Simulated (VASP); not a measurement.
# KSr3 (P1) in VASP: further runs, part 2 of 2

VASP 6.6.1. Earlier steps stand in the parts before.

### Step 4. Single point, r2SCAN

POSCAR reads:

```
KSr3
1.0
    6.1522970000      0.0000000000      0.0000000000
    0.0000000000      6.1522970000      0.0000000000
    0.0000000000      0.0000000000      6.1522970000
K Sr
1 3
Direct
   -0.0092908758      0.0027194467      0.0029569615
    0.4931729133      0.0086886726      0.5051026621
   -0.0120669774      0.5067334633      0.5067388562
    0.4891037626      0.5111742536      0.0035769279
```

INCAR.step1 reads:

```
PREC = Accurate
ENCUT = 520
ISMEAR = -1
SIGMA = 0.05
LREAL = False
LASPH = True
NELM = 80
NBANDS = 28
GGA = PE
ALGO = Normal
EDIFF = 1E-4
LWAVE = True
LCHARG = False
```

INCAR.step2 reads:

```
PREC = Accurate
ENCUT = 520
EDIFF = 1E-6
ISMEAR = -1
SIGMA = 0.05
LREAL = False
LASPH = True
NELM = 80
ALGO = Normal
ISIF = 2
LWAVE = False
LCHARG = False
METAGGA = R2SCAN
LMIXTAU = True
NBANDS = 28
ISTART = 1
```

KPOINTS reads:

```
Automatic mesh
0
Gamma
  2 2 2
```

Potentials or basis: VASP PAW PBE potentials, release 64 (K_sv, Sr_sv).

The run is started by

```bash
cat potpaw_PBE.64/K_sv/POTCAR potpaw_PBE.64/Sr_sv/POTCAR > POTCAR
cp INCAR.step1 INCAR
mpirun -np 1 vasp_std > vasp.out
cp INCAR.step2 INCAR
mpirun -np 1 vasp_std > vasp.out
```

OUTCAR:

```text
PREC = Accurate
   ENCUT = 520
   EDIFF = 1E-6
   ISMEAR = -1
   LREAL = False
   LASPH = True
   NELM = 80
   ISIF = 2
   METAGGA = R2SCAN
   ISTART = 1

 ion  position               nearest neighbor table
   1  0.991  0.003  0.003-   4 4.31   3 4.32   4 4.32   2 4.33   2 4.35   3 4.35   3 4.35   2 4.35
                             2 4.37   4 4.38   3 4.38   4 4.39
   2  0.493  0.009  0.505-   3 4.32   1 4.33   4 4.33   3 4.34   4 4.35   1 4.35   1 4.35   4 4.35
                             3 4.36   4 4.37   1 4.37   3 4.38
   3  0.988  0.507  0.507-   1 4.32   2 4.32   4 4.33   2 4.34   4 4.34   1 4.35   1 4.35   4 4.36
[... 434 lines left out ...]
  -------------------------------------------------------------------------------------
  Total        0.0929369      0.0914341      0.0884069      0.0010919      0.0008051      0.0003501
  in kB        0.6394210      0.6290816      0.6082537      0.0075127      0.0055390      0.0024087
  external PRESSURE =       0.6255854 kB  Pullay stress =       0.0000000 kB

 VOLUME and BASIS-vectors are now :
 -----------------------------------------------------------------------------
  energy-cutoff  :      520.00
  volume of cell :      232.87
      direct lattice vectors                 reciprocal lattice vectors
     6.152297000  0.000000000  0.000000000     0.162540918  0.000000000  0.000000000
     0.000000000  6.152297000  0.000000000     0.000000000  0.162540918  0.000000000
     0.000000000  0.000000000  6.152297000     0.000000000  0.000000000  0.162540918

 POSITION                                       TOTAL-FORCE (eV/Angst)
 -----------------------------------------------------------------------------------
      6.09514      0.01673      0.01819         0.004174      0.049125      0.023897
      3.03415      0.05346      3.10754        -0.042691      0.004661     -0.016697
      6.07806      3.11757      3.11761         0.036566     -0.002535     -0.034655
      3.00911      3.14490      0.02201         0.001951     -0.051251      0.027455
 -----------------------------------------------------------------------------------
    total drift:                               -0.000074     -0.000108     -0.000110

  FREE ENERGIE OF THE ION-ELECTRON SYSTEM (eV)
  ---------------------------------------------------
  free  energy   TOTEN  =       -51.2905894520 eV

  energy  without entropy=      -51.2557924981  energy(sigma->0) =      -51.27319098
```

OUTCAR.step1:

```text
PREC = Accurate
   ENCUT = 520
   ISMEAR = -1
   LREAL = False
   LASPH = True
   NELM = 80
[... 460 lines left out ...]
      3.03415      0.05346      3.10754        -0.038605      0.002805     -0.013887
      6.07806      3.11757      3.11761         0.032273     -0.001356     -0.031097
      3.00911      3.14490      0.02201         0.003324     -0.047051      0.023438
 -----------------------------------------------------------------------------------
    total drift:                               -0.000524      0.000518     -0.000281

  FREE ENERGIE OF THE ION-ELECTRON SYSTEM (eV)
  ---------------------------------------------------
  free  energy   TOTEN  =        -5.9763945570 eV

  energy  without entropy=       -5.9395071686  energy(sigma->0) =       -5.95795086
```

Run time: 1.9 min. Hardware: 1 thread of Intel Xeon Platinum 8488C (Sapphire Rapids), shared host; peak memory 0.36 GiB.

Results:

| Quantity | Value |
| --- | --- |
| Free energy | -51.2906 eV |
| Pressure | 0.1 GPa |
| Largest force | 0.058 eV/Å |
| Band gap on the k mesh | zero (an odd number of electrons rules out a gap without spin polarisation) |

Forces in eV/Å, atoms in the order of the input:
```
K    0.004  0.049  0.024
Sr  -0.043  0.005 -0.017
Sr   0.037 -0.003 -0.035
Sr   0.002 -0.051  0.027
```

Caveat: the k points lie up to 0.51 Å⁻¹ apart, too coarse for converged energies and pressures of a metal; the PAW data sets were made with another functional, which shifts forces and pressure a little.

### Step 5. Single point, r2SCAN

POSCAR reads:

```
KSr3
1.0
    6.1522970000      0.0000000000      0.0000000000
    0.0000000000      6.1522970000      0.0000000000
    0.0000000000      0.0000000000      6.1522970000
K Sr
1 3
Direct
   -0.0093827058      0.0051014589      0.0039119303
    0.4909203456      0.0082248125      0.5048626748
   -0.0106453232      0.5075077617      0.5052369974
    0.4900261764      0.5084819139      0.0043637225
```

INCAR.step1 reads:

```
  PREC = Accurate
  ENCUT = 520
  ISMEAR = -1
  SIGMA = 0.05
  LREAL = False
  LASPH = True
  NELM = 60
  NBANDS = 28
  GGA = PE
  ALGO = Normal
  EDIFF = 1E-4
  LWAVE = True
  LCHARG = False
```

INCAR.step2 reads:

```
  PREC = Accurate
  ENCUT = 520
  EDIFF = 1E-6
  ISMEAR = -1
  SIGMA = 0.05
  LREAL = False
  LASPH = True
  NELM = 60
  ALGO = Normal
  ISIF = 2
  LWAVE = False
  LCHARG = True
  METAGGA = R2SCAN
  LMIXTAU = True
  LELF = True
  LVHAR = True
  NBANDS = 28
  ISTART = 1
```

KPOINTS reads:

```
regular mesh
0
Gamma
  2 2 2
```

The run is started by

```bash
cat potpaw_PBE.64/K_sv/POTCAR potpaw_PBE.64/Sr_sv/POTCAR > POTCAR
cp INCAR.step1 INCAR
mpirun -np 1 vasp_std > vasp.out
cp INCAR.step2 INCAR
mpirun -np 1 vasp_std > vasp.out
```

Wall time 2 min (1 thread of Intel Xeon Platinum 8488C (Sapphire Rapids), shared host); peak memory 0.36 GiB.

It converged, with:

```
Free energy            : -51.2926 eV
Pressure               : 0.1 GPa
Largest force          : 0.025 eV/Å
Band gap on the k mesh : zero (an odd number of electrons rules out a gap without spin polarisation)
```

Forces on the atoms (eV/Å):
```
K   -0.001  0.023  0.009
Sr  -0.011 -0.002 -0.007
Sr   0.013 -0.005 -0.011
Sr  -0.001 -0.016  0.008
```

Levels at points of the mesh, in eV from the Fermi level:
| k point | band 18 | band 19 | band 20 | band 21 | band 22 | band 23 |
| --- | --- | --- | --- | --- | --- | --- |
| (0.00, 0.00, 0.00) | -0.46 | -0.30 | -0.30 | 0.71 | 0.71 | 0.71 |
| (0.50, 0.00, 0.00) | -2.17 | 0.10 | 0.49 | 0.75 | 0.75 | 0.89 |
| (0.00, 0.50, 0.00) | -2.17 | 0.10 | 0.49 | 0.75 | 0.75 | 0.89 |
| (0.00, 0.00, 0.50) | -2.17 | 0.10 | 0.49 | 0.75 | 0.75 | 0.89 |
| (0.50, 0.50, 0.00) | -1.39 | -1.39 | -0.90 | 0.79 | 1.11 | 1.28 |
| (0.00, 0.50, 0.50) | -1.39 | -1.39 | -0.90 | 0.79 | 1.11 | 1.28 |
| (0.50, 0.00, 0.50) | -1.39 | -1.39 | -0.90 | 0.79 | 1.11 | 1.29 |
| (0.50, 0.50, 0.50) | -0.96 | -0.96 | -0.46 | -0.23 | 0.07 | 0.07 |

Caveat: the k points lie up to 0.51 Å⁻¹ apart, too coarse for converged energies and pressures of a metal; the PAW data sets were made with another functional, which shifts forces and pressure a little.

### Step 6. Overview

```tsv
cell	gap on the mesh (eV)	pressure (GPa)	largest force (eV/Å)
as given, atomic positions A	none	0.1	0.11
as given, atomic positions B	none	0.1	0.09
as given, atomic positions C	none	0.1	0.06
as given, atomic positions D	none	0.1	0.02
```

Alike in all rows: task single point; level r2SCAN; potentials or basis VASP PAW PBE potentials, release 64 (K_sv, Sr_sv); no spin polarisation; k mesh 2 × 2 × 2; cutoff (eV) 520; smearing fermi-dirac 0.05 eV.

Caveats: all runs use coarse meshes; the PAW data sets were made with another functional, which shifts forces and pressure a little.

Absolute energies hang on the potentials; compare differences alone.
